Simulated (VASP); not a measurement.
# TbCo5: molecular dynamics

Wanted: temperature and structure of TbCo5 along a short trajectory. The start is a cell from a database of measured crystal structures.

Program: VASP 6.6.1. Level of theory: PBEsol, spin-polarised from a ferromagnetic start, 4f electrons in the core; plane waves and PAW (Tb_3, Co). Results are calculated unless marked as measured.

Most raw output is cut from this account.

## Step 1: The starting structure

Symmetry: P6/mmm, No. 191, hexagonal system. Conventional cell: a = 4.947 Å, b = 4.947 Å, c = 3.982 Å, α = 90.00°, β = 90.00°, γ = 120.00°. Tb has 18 Co at 2.86 to 3.18 Å nearest. Nearest to Co lie 8 Co at 2.45 to 2.47 Å and 4 Tb at 3.18 Å. Co has 9 Co at 2.45 to 2.86 Å and 3 Tb at 2.86 Å nearest. Farther neighbours are not listed.

Structure file:

```cif
data_structure
_symmetry_space_group_name_H-M 'P 1'
_symmetry_Int_Tables_number 1
_cell_length_a 4.9470
_cell_length_b 4.9470
_cell_length_c 3.9820
_cell_angle_alpha 90.000
_cell_angle_beta 90.000
_cell_angle_gamma 120.000
_cell_volume 84.39
loop_
_atom_site_label
_atom_site_type_symbol
_atom_site_fract_x
_atom_site_fract_y
_atom_site_fract_z
_atom_site_occupancy
Tb1 Tb 0.00000 0.00000 0.00000 1
Co2 Co 0.00000 0.50000 0.50000 1
Co3 Co 0.50000 0.50000 0.50000 1
Co4 Co 0.50000 0.00000 0.50000 1
Co5 Co 0.66667 0.33333 0.00000 1
Co6 Co 0.33333 0.66667 0.00000 1
```

## Step 2: Relax the host

First cell and atoms are relaxed at a raised cutoff, so that later runs start from this functional's own cell.

The input, INCAR:

```
SYSTEM = TbCo5
PREC = Accurate
ENCUT = 350
EDIFF = 1E-06
NELM = 120
ISMEAR = 1
SIGMA = 0.15
LREAL = .FALSE.
ALGO = Normal
GGA = PS
NBANDS = 42
ISPIN = 2
MAGMOM = 0 2 2 2 2 2
LASPH = .TRUE.
LMAXMIX = 6
LORBIT = 11
LWAVE = .FALSE.
LCHARG = .FALSE.
KPAR = 4
IBRION = 2
NSW = 40
ISIF = 3
EDIFFG = -0.02
POTIM = 0.4
```

The input, POSCAR:

```
TbCo5
1.0
    4.9470000000      0.0000000000      0.0000000000
   -2.4735000000      4.2842276725      0.0000000000
    0.0000000000      0.0000000000      3.9820000000
Tb Co
1 5
Direct
    0.0000000000      0.0000000000      0.0000000000
    0.0000000000      0.5000000000      0.5000000000
    0.5000000000      0.5000000000      0.5000000000
    0.5000000000      0.0000000000      0.5000000000
    0.6666666667      0.3333333333      0.0000000000
    0.3333333333      0.6666666667      0.0000000000
```

The input, KPOINTS:

```
Automatic mesh
0
Gamma
6 6 6
0 0 0
```

The projector-augmented-wave data sets are Tb_3 and Co (PBE family, release 64).

Started as:

```sh
$ mpirun -np 4 vasp_std
```

It took 3.3 min on 4 MPI ranks of AMD EPYC 7R43, shared host; peak memory 0.78 GiB.

The data set Tb_3 holds the 4f electrons frozen in the core, so no f bands or f moments appear. The magnetic state follows from one typed start and may not be the lowest. The k-mesh is coarse for a metal. The PAW data sets were made with PBE, which is usual practice but a small mismatch for other functionals. The run keeps the 24 symmetry operations of its start, so it cannot find a distortion of lower symmetry.

Step by step:

```
step  energy less that of the first step (eV)  largest force (eV/Å)  pressure (GPa)  volume (Å³)
   1                                   0.0000                0.0000          -10.44        84.39
   2                                  -0.1396                0.0000            7.09        75.75
   3                                  -0.2022                0.0000            0.01        78.64
   4                                  -0.2021                0.0000           -0.24        78.76
   5                                  -0.2023                0.0000           -0.21        78.74
   6                                  -0.2023                0.0000           -0.17        78.72
```

```
conventional cell, symmetrised  before  after  change
                         a (Å)   4.947  4.834  -2.3 %
                         b (Å)   4.947  4.834  -2.3 %
                         c (Å)   3.982  3.889  -2.3 %
              volume (Å³/atom)   14.07  13.12  -6.7 %
```

Final coordinates:

```cif
data_structure
_symmetry_space_group_name_H-M 'P 1'
_symmetry_Int_Tables_number 1
_cell_length_a 4.8343
_cell_length_b 4.8343
_cell_length_c 3.8894
_cell_angle_alpha 90.000
_cell_angle_beta 90.000
_cell_angle_gamma 120.000
_cell_volume 78.72
loop_
_atom_site_label
_atom_site_type_symbol
_atom_site_fract_x
_atom_site_fract_y
_atom_site_fract_z
_atom_site_occupancy
Tb1 Tb 0.00000 0.00000 0.00000 1
Co2 Co 0.00000 0.50000 0.50000 1
Co3 Co 0.50000 0.50000 0.50000 1
Co4 Co 0.50000 0.00000 0.50000 1
Co5 Co 0.66667 0.33333 0.00000 1
Co6 Co 0.33333 0.66667 0.00000 1
```

Numbers from this step:

```yaml
electronic_cycles: 69
electrons: 54
free_energy_toten: -44.27 eV
energy_at_zero_smearing: -44.27 eV
fermi_energy: 8.269 eV
moment_of_the_cell_from_the_last_line_of_the_log: 6.942 μB
labelled_metallic_from_the_levels_on_this_mesh: yes
```

Spin moment in the PAW sphere by atom:

```
atom  spin moment in the PAW sphere (μB)
 Tb1                               -0.33
 Co2                                1.48
 Co3                                1.48
 Co4                                1.48
 Co5                                1.46
 Co6                                1.46
```

The run ended after 6 ionic steps, 0.202 eV below its first step, once forces and stress met EDIFFG = -0.02.

## Step 3: Relax the host again, on a new basis

The volume changed by more than 5 %, so the plane waves of the start no longer fit; a second relaxation removes that error.

Edit INCAR of step 2 so:

```diff
@@ -20,3 +20,3 @@
 IBRION = 2
-NSW = 40
+NSW = 30
 ISIF = 3
```

Edit POSCAR of step 2 so:

```diff
@@ -2,5 +2,5 @@
 1.0
-    4.9470000000      0.0000000000      0.0000000000
-   -2.4735000000      4.2842276725      0.0000000000
-    0.0000000000      0.0000000000      3.9820000000
+    4.8343381331      0.0000000000      0.0000000000
+   -2.4171690665      4.1866596337      0.0000000000
+    0.0000000000      0.0000000000      3.8893602421
 Tb Co
```

KPOINTS is that of step 2.

Started as:

```sh
$ mpirun -np 4 vasp_std
```

It took 59 s on 4 MPI ranks; peak memory 0.74 GiB; 3.8 min of CPU time.

Little changed from the start: no atom moved by 0.005 Å and no cell edge by 0.1 %.

This step gave:

```
electronic cycles                                 : 21
free energy (TOTEN)                               : -44.26 eV
energy at zero smearing                           : -44.26 eV
Fermi energy                                      : 8.270 eV
moment of the cell, from the last line of the log : 6.943 μB
```

The start already met the threshold, so nothing moved.

## Step 4: Molecular dynamics

System of this step: TbCo5. It takes space group P6/mmm (No. 191, hexagonal). Conventional cell: a = 4.834 Å, b = 4.834 Å, c = 3.889 Å, α = 90.00°, β = 90.00°, γ = 120.00°. Nearest to Tb lie 18 Co at 2.79 to 3.10 Å. Co has 8 Co at 2.39 to 2.42 Å and 4 Tb at 3.10 Å nearest. Nearest to Co lie 8 Co at 2.39 to 2.42 Å and 4 Tb at 3.10 Å. Nearest to Co lie 9 Co at 2.39 to 2.79 Å and 3 Tb at 2.79 Å. Farther neighbours are not listed.

Few k-points, a looser threshold and, at fixed cell, a modest cutoff make many steps affordable, at some cost in the accuracy of forces and more in that of pressure. The electronic smearing is set to the highest ionic temperature of the stage, and to no less than 300 K.

The input, INCAR:

```
SYSTEM = TbCo5
PREC = Normal
ENCUT = 230
EDIFF = 1E-04
NELM = 120
ISMEAR = -1
SIGMA = 0.0259
LREAL = Auto
ALGO = Fast
GGA = PS
NBANDS = 169
ISPIN = 2
MAGMOM = 0 0 0 0 2 2 2 2 2 2 2 2 2 2 2 2 2 2 2 2 2 2 2 2
LASPH = .TRUE.
LMAXMIX = 6
LWAVE = .FALSE.
LCHARG = .FALSE.
NCORE = 4
IBRION = 0
NSW = 150
POTIM = 2
TEBEG = 100
TEEND = 100
ISYM = 0
ISIF = 2
NELMIN = 4
MAXMIX = 40
NBLOCK = 1
RANDOM_SEED = 813287 0 0
NWRITE = 1
MDALGO = 4
NHC_NCHAINS = 3
NHC_PERIOD = 40
```

The input, POSCAR:

```
TbCo5
1.0
   -7.2515071996      4.1866596337      3.8893602421
    7.2515071996     -4.1866596337      3.8893602421
    2.4171690666      4.1866596337     -3.8893602421
Tb Co
4 20
Direct
    0.0000000000      0.0000000000      0.0000000000
    0.5000000000      0.5000000000      0.0000000000
    0.5000000000      0.0000000000      0.5000000000
    0.0000000000      0.5000000000      0.5000000000
    0.5000000000      0.2500000000      0.2500000000
    0.0000000000      0.7500000000      0.2500000000
    0.0000000000      0.2500000000      0.7500000000
    0.5000000000      0.7500000000      0.7500000000
    0.5000000000      0.5000000000      0.5000000000
    0.0000000000      0.0000000000      0.5000000000
    0.0000000000      0.5000000000      0.0000000000
    0.5000000000      0.0000000000      0.0000000000
    0.2500000000      0.5000000000      0.2500000000
    0.7500000000      0.0000000000      0.2500000000
    0.7500000000      0.5000000000      0.7500000000
    0.2500000000      0.0000000000      0.7500000000
    0.1666666666      0.3333333334      0.5000000000
    0.6666666666      0.8333333333      0.5000000000
    0.6666666666      0.3333333334      0.0000000000
    0.1666666667      0.8333333333      0.0000000000
    0.3333333334      0.1666666667      0.5000000000
    0.8333333333      0.6666666667      0.5000000000
    0.8333333333      0.1666666666      0.0000000000
    0.3333333334      0.6666666667      0.0000000000
```

The input, KPOINTS:

```
Automatic mesh
0
Gamma
2 2 2
0 0 0
```

Started as:

```sh
$ mpirun -np 4 vasp_std
```

Run time: 2.1 h. Hardware: 4 MPI ranks; peak memory 0.8 GiB; 8.4 h of CPU time.

The trajectory, sampled:

```
time (fs)  T (K)  potential (meV/atom)
      2.0    100                   0.0
     22.0     74                   3.3
     42.0     43                   7.4
     62.0     54                   6.6
     82.0     71                   5.8
    102.0     72                   6.8
    122.0     76                   7.1
    142.0     84                   6.9
    160.0    102                   5.4
    180.0    118                   4.2
    200.0    102                   6.6
    220.0     81                   9.5
    240.0    101                   7.6
    260.0    116                   6.4
    280.0    105                   8.3
    300.0     97                   9.6
```

Mean square displacement at the end: Tb 0.016 Å², Co 0.019 Å².

Positions (Å) and forces (eV/Å) at 300.0 fs:

```xyz
24
Lattice="-7.252 4.187 3.889 7.252 -4.187 3.889 2.417 4.187 -3.889" Properties=species:S:1:pos:R:3:forces:R:3 pbc="T T T"
Tb    0.141   -0.028    0.098   -0.754    0.286   -0.310
Tb    2.347    4.175   -0.016   -0.300   -0.207    0.002
Tb    4.735   -0.007    3.924   -0.217    0.439   -0.154
Tb    4.939    0.022    0.083    0.073   -0.242   -0.376
Co   -1.212    2.086    1.970   -0.122    0.066    0.181
Co   -1.152    2.073    5.670   -0.319    0.108    0.624
Co   -3.638    6.288    1.819   -0.005   -0.140    0.459
Co    3.587    2.110    1.986    0.043   -0.128    0.219
Co    1.216    2.116    1.863    0.007    0.000   -0.176
Co    1.177    2.088   -1.803    0.127    0.041   -0.526
Co    6.015    2.106   -1.909    0.044   -0.129   -0.117
Co    3.657   -2.068    5.770   -0.118   -0.093   -0.054
Co    2.444   -0.056    1.890   -0.084    0.392    0.493
Co    2.343    0.030    5.812    0.198    0.055   -0.128
Co   -0.073    4.218    1.927    0.321   -0.199    0.191
Co    7.187    0.022    1.914    0.322   -0.147   -0.008
Co    2.585    1.379    0.003    0.114   -0.152   -0.267
Co    2.218    1.377    3.858    0.167   -0.099    0.136
Co   -0.103    5.549   -0.020   -0.102   -0.028    0.040
Co    4.991   -2.726    3.812    0.180   -0.306    0.094
Co   -0.212    2.811    0.021    0.278    0.074   -0.509
Co    0.187    2.727    3.837   -0.082    0.314    0.292
Co   -4.685    2.868    3.788    0.175   -0.207    0.383
Co    4.689    2.749    0.039    0.051    0.305   -0.486
```

Numbers from this step:

| Item | Value |
| --- | --- |
| electronic cycles | 635 |
| electrons | 216 |
| moment of the cell, from the last line of the log | 27.50 μB |
| mean temperature over the second half | 103.0 K |
| mean potential energy over the second half | -7.289 eV/atom |

Second half of the stage. The pair distribution g(r) by r; read off at these points:

```
r (Å)  Co-Co  Co-Tb  Tb-Tb
 0.04      0      0      0
 0.21      0      0      0
 0.47      0      0      0
 0.64      0      0      0
 0.90      0      0      0
 1.07      0      0      0
 1.24      0      0      0
 1.50      0      0      0
 1.67      0      0      0
 1.84      0      0      0
 2.10      0      0      0
 2.27  0.835      0      0
 2.44   8.77      0      0
 2.53   1.20      0      0
 2.70  0.601   2.73      0
 2.87  0.065   3.91      0
 3.13  0.157   7.23      0
 3.30      0  0.627      0
 3.47      0      0      0
 3.73  0.136      0      0
 3.90  0.824      0    5.5
 4.16   3.79      0      0
 4.33    1.1      0      0
 4.50  0.891  0.907      0
 4.59   2.01   4.49      0
 4.76   1.40   2.13   5.40
 4.84   2.58   2.40   5.99
 4.93  0.694   1.28   4.95
 5.10  0.105      0      0
 5.36  0.981  0.322      0
 5.44   1.83  0.639      0
 5.53  0.886  0.538      0
 5.79  0.672  0.385      0
 5.96    0.8  0.054  0.081
```

From every step, with the plain mean of all displacements taken off; figures from the saved frames alone differ a little. Table of mean square displacement by time:

```
time (fs)  Tb (Å²)  Co (Å²)
       10   2.0e-4   4.0e-4
       20   8.0e-4   0.0013
       30   0.0017   0.0026
       40   0.0028   0.0038
       50    0.004   0.0048
       60   0.0051   0.0055
       70   0.0062   0.0062
       80    0.007   0.0069
       90   0.0076   0.0077
      100   0.0079   0.0084
      110   0.0079    0.009
      120   0.0078   0.0093
      130   0.0077   0.0094
      140   0.0077   0.0093
      150   0.0078    0.009
      160    0.008   0.0086
      170   0.0083   0.0084
      180   0.0087   0.0087
      190    0.009   0.0095
      200   0.0093   0.0106
      210   0.0096   0.0119
      220     0.01    0.013
      230   0.0105   0.0137
      240   0.0113   0.0141
      250   0.0123   0.0144
      260   0.0136   0.0149
      270    0.015   0.0156
      280   0.0162   0.0165
      290   0.0173   0.0175
```

## Step 5: Summary of results

```yaml
stage_1_nhc_100_to_100_k: mean temperature over the second half 103 K
```

In words: Over the second half of the last stage the temperature averages 103 K, against a target of 100 K at its end. The stage lasts 298 fs, and over its second half the mean square displacements average 0.011 Å² for Tb and 0.013 Å² for Co. In the last stage some displacements still grow at the end, so the places and amplitudes are not settled. The run is short and the cell small, so averages carry sampling noise and a crystal can overheat past its melting point. Pair distances beyond half the cell's width count periodic images.

[Lines on the potential files, build, host, timing and source positions are cut from VASP's logs without a mark.]

[Logs are printed without paths, hosts, clocks, repeated set-up lines and the standing remarks that a program may print on its own settings, such as how far it seeks lower states.]

[Hosts, paths, dates, database ids (printed as entryN), source tags and the programs' standing remarks are cut or masked in the printed files.]

[Runs that stopped without an error message from VASP are left out.]
